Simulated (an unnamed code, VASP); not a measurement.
## Cross-check of Hf between VASP and the unnamed code

One calculation is typed for both programs; each brings its own data sets. How far apart do they land? The cell is taken from a series of runs on this material, whose earlier steps may have relaxed, scaled, displaced or heated it; both programs get it as it stands.

Calculated with the unnamed code; plane waves, with VASP 6.6.1 beside it; LDA.

This is not the structure that Hf takes at ambient pressure and room temperature (hexagonal, No. 194); it is a model or a phase of other conditions.

### Step 1. Starting point

The structure is cubic, space group Im-3m (No. 229). The conventional cell has a = 3.434 Å, b = 3.434 Å, c = 3.434 Å, α = 90.00°, β = 90.00°, γ = 90.00°. Nearest to Hf lie 8 Hf at 2.97 Å.

### Step 2. The unnamed code: relaxation of cell and atoms, LDA

Unnamed-code runs on norm-conserving files, of PseudoDojo where its log says so.

The relaxed volume is the usual yardstick between codes: in a stiff, nearly cubic crystal its relative difference is about their pressure difference at one cell divided by the bulk modulus.

input.yaml

```yaml
crystal:
  lattice:
    - [1.71700625, 1.71700625, 1.71700625]
    - [-1.71700625, 1.71700625, 1.71700625]
    - [-1.71700625, -1.71700625, 1.71700625]
  atoms:
    - { symbol: Hf, position: [0.0, 0.0, 0.0] }
kpoints:
  mp_grid: { grid: [14, 14, 14] }
hamiltonian:
  xc: lda
  pseudopotentials: { kind: nc, accuracy: standard }
scf:
  occupations: { method: gaussian, width: 0.1 }
output:
  forces: true
  stress: true
  eigenvalues: true
basis:
  ecutwfc: 680.285
relax:
  adjacent_minimum: "off"
  f_tol: 0.003
  max_steps: 80
  cell: { stress_tol: 0.03 }
```

The run is started by

```console
$ dft run input.yaml --threads 4 --pin off --max-ram 8192MiB --backend cpu --events-out ev --progress --plain --runs-dir out
```

Numbers of over 12 decimals in the logs are rounded to 6 here.

What it wrote:

```text
Warning: basis.ecutwfc = 680.285 eV is below the records' recommended 789.130201 eV, and the density's cutoff is lower with it unless basis.ecutrho_ratio is high enough to keep the records' density cutoff: compare with a run at a higher cutoff
Engine: dft, aarch64-unknown-linux-gnu
Pseudopotentials: kind: nc
Pseudopotential: Hf, nc, valence charge 12, recommended cutoff 789.130201 eV (normal), Hf.nc.paw (PseudoDojo's, or run here from an input of PseudoDojo's; its table is named by hamiltonian.pseudopotentials.accuracy)
Functional definition: SPW92
  exchange = slater_x
  correlation = pw_c
Crystal: 1 atoms, lattice volume = 20.248 Å³
Basis set: ecut = 680.285 eV, 791 PW (Γ)
Bands: 10, of which v1, the nominal top of the filled ones, is band 6 counted from 1 (5 counted from 0)
Symmetry: 48 space group operations
Space group: Im-3m (ITA 229), of the structure as read, at distance tolerance 2.7e-5 Å
k-points: 104 of 2744
Non-local potential: Hf, projectors of the file, l = 0: 2, l = 1: 2, l = 2: 2, l = 3: 2
Initial density: superposition of atomic densities (chi_scale 0.1, normalization cell)
Initial wavefunctions: pseudopotential atomic-orbital guess
Functional: x = slater, c = lda
SCF iter   1: F=—  HF=-1535.920246 eV  |F-HF|=—  |Δ(HF+E_count)|=         —  Δρ=2.38e-2  dr2=1.47e-1  ethr=3.10e-3  ⟨swp⟩=6.0  Hψ=7496  notcnv=0
preconditioner: auto → none  [metal: Δε(μ)=0.043 eV  Ē_g=6.421 eV  σ=0.100 eV  W_gap=0.24  n_scr=0 (ndim 8)  ℏωp=16.5 eV  f_vac=0.000  D(μ)=1.43/eV (n_scr^D=12)]
SCF iter   2: F=—  HF=-1535.861383 eV  |F-HF|=—  |Δ(HF+E_count)|=   5.89e-2  Δρ=7.96e-3  dr2=1.09e-2  ethr=1.23e-3  ⟨swp⟩=3.4  Hψ=2713  notcnv=0  defer=13
SCF iter   3: F=—  HF=-1535.858552 eV  |F-HF|=—  |Δ(HF+E_count)|=   2.83e-3  Δρ=2.06e-3  dr2=3.52e-4  ethr=9.08e-5  ⟨swp⟩=2.7  Hψ=1692  notcnv=0  defer=13
SCF iter   4: F=—  HF=-1535.858560 eV  |F-HF|=—  |Δ(HF+E_count)|=   7.93e-6  Δρ=1.32e-4  dr2=1.20e-6  ethr=2.93e-6  ⟨swp⟩=1.9  Hψ=1274  notcnv=0  defer=13
SCF iter   5: F=—  HF=-1535.858561 eV  |F-HF|=—  |Δ(HF+E_count)|=   9.33e-7  Δρ=1.10e-5  dr2=1.24e-8  ethr=8.33e-10  ⟨swp⟩=10.8  Hψ=7231  notcnv=0
SCF iter   6: F=-1535.858561 eV  HF=-1535.858561 eV  |F-HF|=4.42e-10  |Δ(HF+E_count)|=   3.28e-9  Δρ=1.50e-6  dr2=5.70e-10  ethr=1.03e-10  ⟨swp⟩=2.6  Hψ=3634  notcnv=0
SCF 1 converged in 6 iterations: F = -1535.858561 eV  dr2 = 5.70e-10
relax step   1: F+E_penalty+E_count = -1535.85856086 eV  Δ(F+E_penalty+E_count) = +0.000e0 eV  max|allowed force component| = 0.000e0 eV/Å  Δτ_max = 0.0000 Å  P = -0.542 GPa  Ω = 20.248 Å³  (6 SCF iters, dr2 threshold 1.00e-7 eV, accepted)
[...]
relax step   2: F+E_penalty+E_count = -1535.85915825 eV  Δ(F+E_penalty+E_count) = -5.974e-4 eV  max|allowed force component| = 0.000e0 eV/Å  Δτ_max = 0.0000 Å  P = +0.788 GPa  Ω = 20.028 Å³  energy of the carried Pulay correction = +7.593e-4 eV  (3 SCF iters, dr2 threshold 1.00e-7 eV, rejected (line search))
[...]
relax step   3: F+E_penalty+E_count = -1535.85902549 eV  Δ(F+E_penalty+E_count) = -4.646e-4 eV  max|allowed force component| = 0.000e0 eV/Å  Δτ_max = 0.0000 Å  P = -0.003 GPa  Ω = 20.158 Å³  energy of the carried Pulay correction = +3.106e-4 eV  (5 SCF iters, accepted)
[...]
relax step   4: F+E_penalty+E_count = -1535.85872055 eV  Δ(F+E_penalty+E_count) = +3.049e-4 eV  max|allowed force component| = 0.000e0 eV/Å  Δτ_max = 0.0000 Å  P = -0.031 GPa  Ω = 20.158 Å³  stress off target by 3.09e-2 GPa  SCF on the basis re-selected at this cell (its energy is not comparable with the rows above)  (4 SCF iters)
[...]
relax step   5: F+E_penalty+E_count = -1535.85873879 eV  Δ(F+E_penalty+E_count) = -1.823e-5 eV  max|allowed force component| = 0.000e0 eV/Å  Δτ_max = 0.0000 Å  P = -0.001 GPa  Ω = 20.152 Å³  energy of the carried Pulay correction = +1.773e-5 eV  (2 SCF iters, dr2 threshold 2.39e-9 eV, accepted)
[...]
relax step   6: F+E_penalty+E_count = -1535.85870274 eV  Δ(F+E_penalty+E_count) = +3.604e-5 eV  max|allowed force component| = 0.000e0 eV/Å  Δτ_max = 0.0000 Å  P = -0.002 GPa  Ω = 20.152 Å³  stress off target by 1.74e-3 GPa  SCF on the basis re-selected at this cell (its energy is not comparable with the rows above)  (3 SCF iters)
basis re-selected at this cell: Δ(F+E_penalty+E_count) = +3.604e-5 eV, ΔP = -0.001 GPa vs the last step (what re-selecting the basis moved, of the pressure what is left beyond the Pulay correction that the steps carried, after the strain that the cell walked since its last selection, with what the two solves' SCF thresholds leave and, on support functions, any second-order correction that the steps lacked; it is no measure of the basis error at this ecutwfc). This SCF's stress stands 1.74e-3 GPa from its target on what of the cell is left free (relax.cell.stress_tol is 3.00e-2 GPa) and its largest allowed force component is 0.00e0 eV/Å (relax.f_tol is 3.00e-3 eV/Å): [rest of the remark cut]
SCF converged after 3 iterations
Free energy (F): -1535.858703 eV
Harris-Foulkes:  -1535.858703 eV  (|F-HF|=1.14e-12)
Internal energy: -1535.851921 eV  (E = F + TS)
E sigma→0 (E₀):  -1535.855312 eV
Entropy (-TS):   -0.006782 eV (-6.782 meV/atom)
Fermi energy:    15.686477 eV
--- Per-component energies (eV) ---
  E_band       = -120.882013
  E_kinetic    = 398.104988
  E_local      = -695.743777  (includes V_loc(G=0)·N_el)
  E_nonlocal   = 69.054713
  E_hartree    = 178.995591
  E_xc         = -385.800760
  E_vxc        = -250.289152  (∫ρ·V_xc dr)
  E_ewald      = -1100.462676
  E_smearing   = -0.006782  (= −TS)
  E_closure    = 0.000000  (closes the sum)
  Σ components = -1535.858703   (vs F -1535.858703, Δ=0.00e0)
--- Forces (eV/Å), atoms counted from 1 ---
  atom   1  Hf     0.00000000     0.00000000     0.00000000
  max |Σ_I F_I| component: 5.78e-30 eV/Å
--- Stress (GPa, compression-positive) ---
       -0.001738      -0.000000       0.000000
       -0.000000      -0.001738       0.000000
       -0.000000       0.000000      -0.001738
  P = ⅓ Tr σ = -0.0017 GPa (-0.017 kbar)
--- Band table (eV; the first three rows and the last of 104) ---
  k-point 0: bands = ["-45.5373", "-13.6704", "-13.6704", "-13.6704", "8.3643", "17.2280", "17.2280", "17.2280", "20.3398", "20.3398"]
  k-point 1: bands = ["-45.5320", "-13.7339", "-13.6896", "-13.6710", "8.5791", "17.0774", "17.1726", "17.4421", "20.0926", "20.3369"]
  k-point 2: bands = ["-45.5169", "-13.9072", "-13.7426", "-13.6722", "9.1876", "16.6870", "16.9221", "18.0742", "19.7183", "20.3518"]
  k-point 103: bands = ["-45.3474", "-14.4754", "-14.4754", "-14.4754", "12.6555", "12.6555", "23.2453", "23.2453", "23.2453", "23.8485"]
--- Relaxed structure (4 steps of the walk, 3 accepted, 2 SCFs on fresh bases) ---
  F+E_penalty+E_count = -1535.85870274 eV   max|allowed force component| = 0.000e0 eV/Å   (the final SCF, on the basis selected at the relaxed cell)
  cell:  # Å, volume = 20.1524 Å³
    - [1.714308, 1.714308, 1.714308]
    - [-1.714308, 1.714308, 1.714308]
    - [-1.714308, -1.714308, 1.714308]
  atoms:
    - { symbol: Hf, position: [0.0, 0.0, 0.0] }
```

The job ended after 4.2 s (4 threads of Arm Neoverse V1, shared host; peak memory 0.31 GiB).

The column dr2 measures how far the density is from self-consistency, as an energy; F and HF (Harris–Foulkes) agree once it is small.

### Step 3. VASP: relaxation of cell and atoms, LDA

The same cell, functional (in two slightly different forms), mesh and smearing now go to VASP, with its own data sets.

Lines of VASP's logs that name or quote its potential files are left out.

INCAR

```
SYSTEM = Hf
PREC = Accurate
ENCUT = 500
EDIFF = 1E-07
NELM = 120
ISMEAR = 0
SIGMA = 0.1
LREAL = .FALSE.
ALGO = Normal
GGA = CA
NBANDS = 11
LASPH = .TRUE.
LORBIT = 11
LWAVE = .FALSE.
LCHARG = .FALSE.
ISIF = 3
IBRION = 2
NSW = 80
EDIFFG = -0.005
GGA_COMPAT = .FALSE.
NELMIN = 4
```

POSCAR

```
Hf
1.0
    1.7170060000      1.7170060000      1.7170060000
   -1.7170060000      1.7170060000      1.7170060000
   -1.7170060000     -1.7170060000      1.7170060000
Hf
1
Direct
    0.0000000000      0.0000000000      0.0000000000
```

KPOINTS

```
Automatic mesh
0
Gamma
14 14 14
0 0 0
```

Potentials, in the order of the species: Hf_pv (LDA family, release 64).

The run is started by

```console
$ mpirun -np 1 vasp_std
```

What it wrote:

```text
[banner, memory and clock lines left out]
running    1 mpi-ranks, on    1 nodes
 distrk:  each k-point on    1 cores,    1 groups
 distr:  one band on    1 cores,    1 groups

 POSCAR found type information on POSCAR Hf
 POSCAR found :  1 types and       1 ions
 LDA part: xc-table for (Slater(with rela. corr.)+CA(PZ))
 , standard interpolation
 POSCAR, INCAR and KPOINTS ok, starting setup
 FFT: planning ... GRIDC
 FFT: planning ... GRID_SOFT
 FFT: planning ... GRID
 WAVECAR not read
 entering main loop
       N       E                     dE             d eps       ncg     rms          rms(c)
DAV:   1     0.124824032513E+02    0.12482E+02   -0.56920E+03  2296   0.830E+02
DAV:   2    -0.104245974376E+02   -0.22907E+02   -0.22107E+02  2935   0.154E+02
DAV:   3    -0.108565009167E+02   -0.43190E+00   -0.42577E+00  2837   0.146E+01
DAV:   4    -0.108578905298E+02   -0.13896E-02   -0.13894E-02  2608   0.963E-01
DAV:   5    -0.108578970353E+02   -0.65055E-05   -0.65047E-05  2833   0.598E-02    0.459E+01
DAV:   6    -0.106330557687E+02    0.22484E+00   -0.18316E-01  2591   0.305E+00    0.268E+01
DAV:   7    -0.105565938599E+02    0.76462E-01   -0.25540E-01  2594   0.346E+00    0.130E+00
DAV:   8    -0.105536740763E+02    0.29198E-02   -0.16451E-02  2540   0.896E-01    0.240E-01
DAV:   9    -0.105537084915E+02   -0.34415E-04   -0.33205E-04  2760   0.121E-01    0.326E-02
DAV:  10    -0.105537093509E+02   -0.85937E-06   -0.13490E-05  2607   0.268E-02    0.164E-02
DAV:  11    -0.105537086652E+02    0.68570E-06   -0.21425E-06  2649   0.108E-02    0.256E-03
DAV:  12    -0.105537086682E+02   -0.30560E-08   -0.26088E-08  1572   0.160E-03
   1 F= -.10553709E+02 E0= -.10550303E+02  d E =-.105537E+02
 curvature:   0.00 expect dE= 0.000E+00 dE for cont linesearch  0.000E+00
 trial: gam= 0.00000 g(F)=  0.183E-63 g(S)=  0.250E-02 ort = 0.000E+00 (trialstep = 0.100E+01)
 search vector abs. value=  0.250E-02
 bond charge predicted
       N       E                     dE             d eps       ncg     rms          rms(c)
DAV:   1    -0.105701105260E+02   -0.16402E-01   -0.39498E-01  2324   0.495E+00    0.116E+00
DAV:   2    -0.105573138150E+02    0.12797E-01   -0.16088E-02  2396   0.105E+00    0.454E-01
DAV:   3    -0.105535508055E+02    0.37630E-02   -0.10571E-02  2366   0.759E-01    0.246E-01
DAV:   4    -0.105535308822E+02    0.19923E-04   -0.87528E-05  2794   0.864E-02    0.146E-01
DAV:   5    -0.105535194735E+02    0.11409E-04   -0.16374E-05  2619   0.270E-02    0.145E-02
DAV:   6    -0.105535195394E+02   -0.65962E-07   -0.56427E-07  2669   0.558E-03
   2 F= -.10553520E+02 E0= -.10549987E+02  d E =0.189129E-03
 trial-energy change:    0.000189  1 .order    0.000190   -0.002505    0.002885
 step:   0.4647(harm=  0.4647)  dis= 0.00000  next Energy=   -10.554291 (dE=-0.582E-03)
 bond charge predicted
       N       E                     dE             d eps       ncg     rms          rms(c)
DAV:   1    -0.105590414685E+02   -0.55220E-02   -0.11280E-01  2306   0.265E+00    0.618E-01
DAV:   2    -0.105553788382E+02    0.36626E-02   -0.45509E-03  2402   0.562E-01    0.243E-01
DAV:   3    -0.105542964973E+02    0.10823E-02   -0.30075E-03  2372   0.408E-01    0.135E-01
DAV:   4    -0.105542901436E+02    0.63537E-05   -0.24129E-05  2792   0.460E-02    0.761E-02
DAV:   5    -0.105542870249E+02    0.31187E-05   -0.44939E-06  2634   0.145E-02    0.758E-03
DAV:   6    -0.105542870386E+02   -0.13721E-07   -0.17141E-07  2442   0.317E-03
   3 F= -.10554287E+02 E0= -.10550836E+02  d E =-.578370E-03
 curvature:  -0.23 expect dE=-0.268E-08 dE for cont linesearch -0.268E-08
 trial: gam=-0.00214 g(F)=  0.000E+00 g(S)=  0.115E-07 ort = 0.537E-05 (trialstep = 0.893E+00)
 search vector abs. value=  0.100E-09
 reached required accuracy - stopping structural energy minimisation
```

From OUTCAR (step 3):

```text
ion  position               nearest neighbor table
   1  0.000  0.000  0.000-

  LATTYP: Found a body centered cubic cell.
 ALAT       =     3.4340120000

 Subroutine GETGRP returns: Found 48 space group operations
 (whereof 48 operations were pure point group operations)

The static configuration has the point symmetry O_h .

 Found    104 irreducible k-points:

   k-points           NKPTS =    104   k-points in BZ     NKDIM =    104   number of bands    NBANDS=     11

   dimension x,y,z NGX =    24 NGY =   24 NGZ =   24
   dimension x,y,z NGXF=    48 NGYF=   48 NGZF=   48

   ENCUT  =  500.0 eV  36.75 Ry    6.06 a.u.   5.42  5.42  5.42*2*pi/ulx,y,z

   NELECT =      10.0000    total number of electrons

 k-points in reciprocal lattice and weights: Automatic mesh
   0.00000000  0.00000000  0.00000000       0.000
   0.07142857  0.00000000  0.00000000       0.004
   0.14285714  0.00000000  0.00000000       0.004
   0.21428571  0.00000000  0.00000000       0.004
   0.28571429  0.00000000  0.00000000       0.004
   0.35714286  0.00000000  0.00000000       0.004
   0.42857143  0.00000000  0.00000000       0.004
   0.50000000  0.00000000  0.00000000       0.002
   0.14285714  0.07142857  0.00000000       0.009
[...]
0.50000000  0.42857143  0.42857143       0.004
   0.50000000  0.50000000  0.50000000       0.000

 average (electrostatic) potential at core
       1 -36.6915

 E-fermi :   5.0771

 k-point     1 :       0.0000    0.0000    0.0000
  band No.  band energies     occupation
      1     -24.2295      2.00000
      2     -24.2295      2.00000
      3     -24.2295      2.00000
      4      -2.1617      2.00000
      5       6.5984      0.00000
      6       6.5984      0.00000
      7       6.5984      0.00000
      8       9.6656      0.00000
      9       9.6656      0.00000
    ...

 k-point     2 :       0.0714    0.0000    0.0000
  band No.  band energies     occupation
      1     -24.2905      2.00000
      2     -24.2479      2.00000
      3     -24.2299      2.00000
      4      -1.9497      2.00000
      5       6.4497      0.00000
      6       6.5430      0.00000
      7       6.8078      0.00000
      8       9.4218      0.00000
      9       9.6617      0.00000
    ...

 k-point     3 :       0.1429    0.0000    0.0000
  band No.  band energies     occupation
      1     -24.4582      2.00000
      2     -24.2993      2.00000
      3     -24.2310      2.00000
      4      -1.3488      2.00000
      5       6.0644      0.00000
      6       6.2942      0.00000
      7       7.4265      0.00000
      8       9.0518      0.00000
      9       9.6737      0.00000
    ...

  Total        0.0002821      0.0002821      0.0002821      0.0000000     -0.0000000      0.0000000
  in kB        0.0221253      0.0221253      0.0221253      0.0000000     -0.0000000      0.0000000
  external PRESSURE =       0.0221253 kB  Pullay stress =       0.0000000 kB

  energy-cutoff  :      500.00
  volume of cell :       20.43
      direct lattice vectors                 reciprocal lattice vectors
     1.722070043  1.722070043  1.722070043     0.290348236  0.000000000  0.290348236
    -1.722070043  1.722070043  1.722070043    -0.290348236  0.290348236  0.000000000
    -1.722070043 -1.722070043  1.722070043     0.000000000 -0.290348236  0.290348236

 POSITION                                       TOTAL-FORCE (eV/Angst)
 -----------------------------------------------------------------------------------
      0.00000      0.00000      0.00000         0.000000      0.000000      0.000000
 -----------------------------------------------------------------------------------
    total drift:                                0.000000     -0.000000      0.000000

  FREE ENERGIE OF THE ION-ELECTRON SYSTEM (eV)
  ---------------------------------------------------
  free  energy   TOTEN  =       -10.5542870386 eV

  energy  without entropy=      -10.5473840208  energy(sigma->0) =      -10.55083553

 reached required accuracy - stopping structural energy minimisation

 total charge
# of ion       s       p       d       tot
------------------------------------------
    1        0.406   6.374   1.758   8.538

[... 3 further parts left out ...]
```

CONTCAR:

```
Hf
   1.00000000000000
     1.7220700430062286    1.7220700430062286    1.7220700430062286
    -1.7220700430062286    1.7220700430062286    1.7220700430062286
    -1.7220700430062286   -1.7220700430062286    1.7220700430062286
  Hf
     1
Direct
     0.0000000000000000    0.0000000000000000    0.0000000000000000
```

Harder data sets than Hf_pv exist (the GW ones), and pressures, volumes and forces can shift noticeably with them.

### Step 4. Differences

Known differences besides the potentials themselves: the two LDA forms differ slightly; the data sets hold 12 valence electrons in the unnamed code (on norm-conserving files, of PseudoDojo where its log says so) and 10 in VASP; the cutoff is 680.285 eV in the unnamed code and 500 eV in VASP; VASP's log shows a relativistic correction to its local exchange, the unnamed code's none; the unnamed code adds a Pulay correction to the stress that steers its cell, VASP none; the unnamed code's log warns that its cutoff lies below the recommended one. Total energies have different zeros and are not compared.

Compared:

```tsv
quantity	unnamed code	VASP	difference
volume (Å³)	20.15	20.43	-1.35 %
edge a after relaxation, in the typed setting (Å)	2.969	2.983	-0.45 %
```

### Step 5. Outcome

```
difference in volume (relaxation of cell and atoms, LDA) : -1.3 %
```

The difference in volume is -1.3 % (relaxation of cell and atoms, LDA), beyond the 1.2 % picked in this series as the mark of a large difference, as far as the stopping tolerances let one tell. The data sets hold unlike numbers of valence electrons (12 in the unnamed code and 10 in VASP), so part of the differences may come from the potentials. What causes the difference of the relaxation of cell and atoms, LDA pair stays open here; the unnamed code's own log doubts the convergence of this run. Such differences can come from data sets, numerical settings and the points named under the comparisons, not from the functional's error against experiment.

[Lines on the potential files, build, host, timing and source positions are cut from VASP's logs without a mark.]

[Logs are printed without paths, hosts, clocks, repeated set-up lines and the standing remarks that a program may print on its own settings, such as how far it seeks lower states.]

[Hosts, paths, dates, database ids (printed as entryN), source tags and the programs' standing remarks are cut or masked in the printed files.]

[VASP runs that did not converge can be left out without a line of their own.]
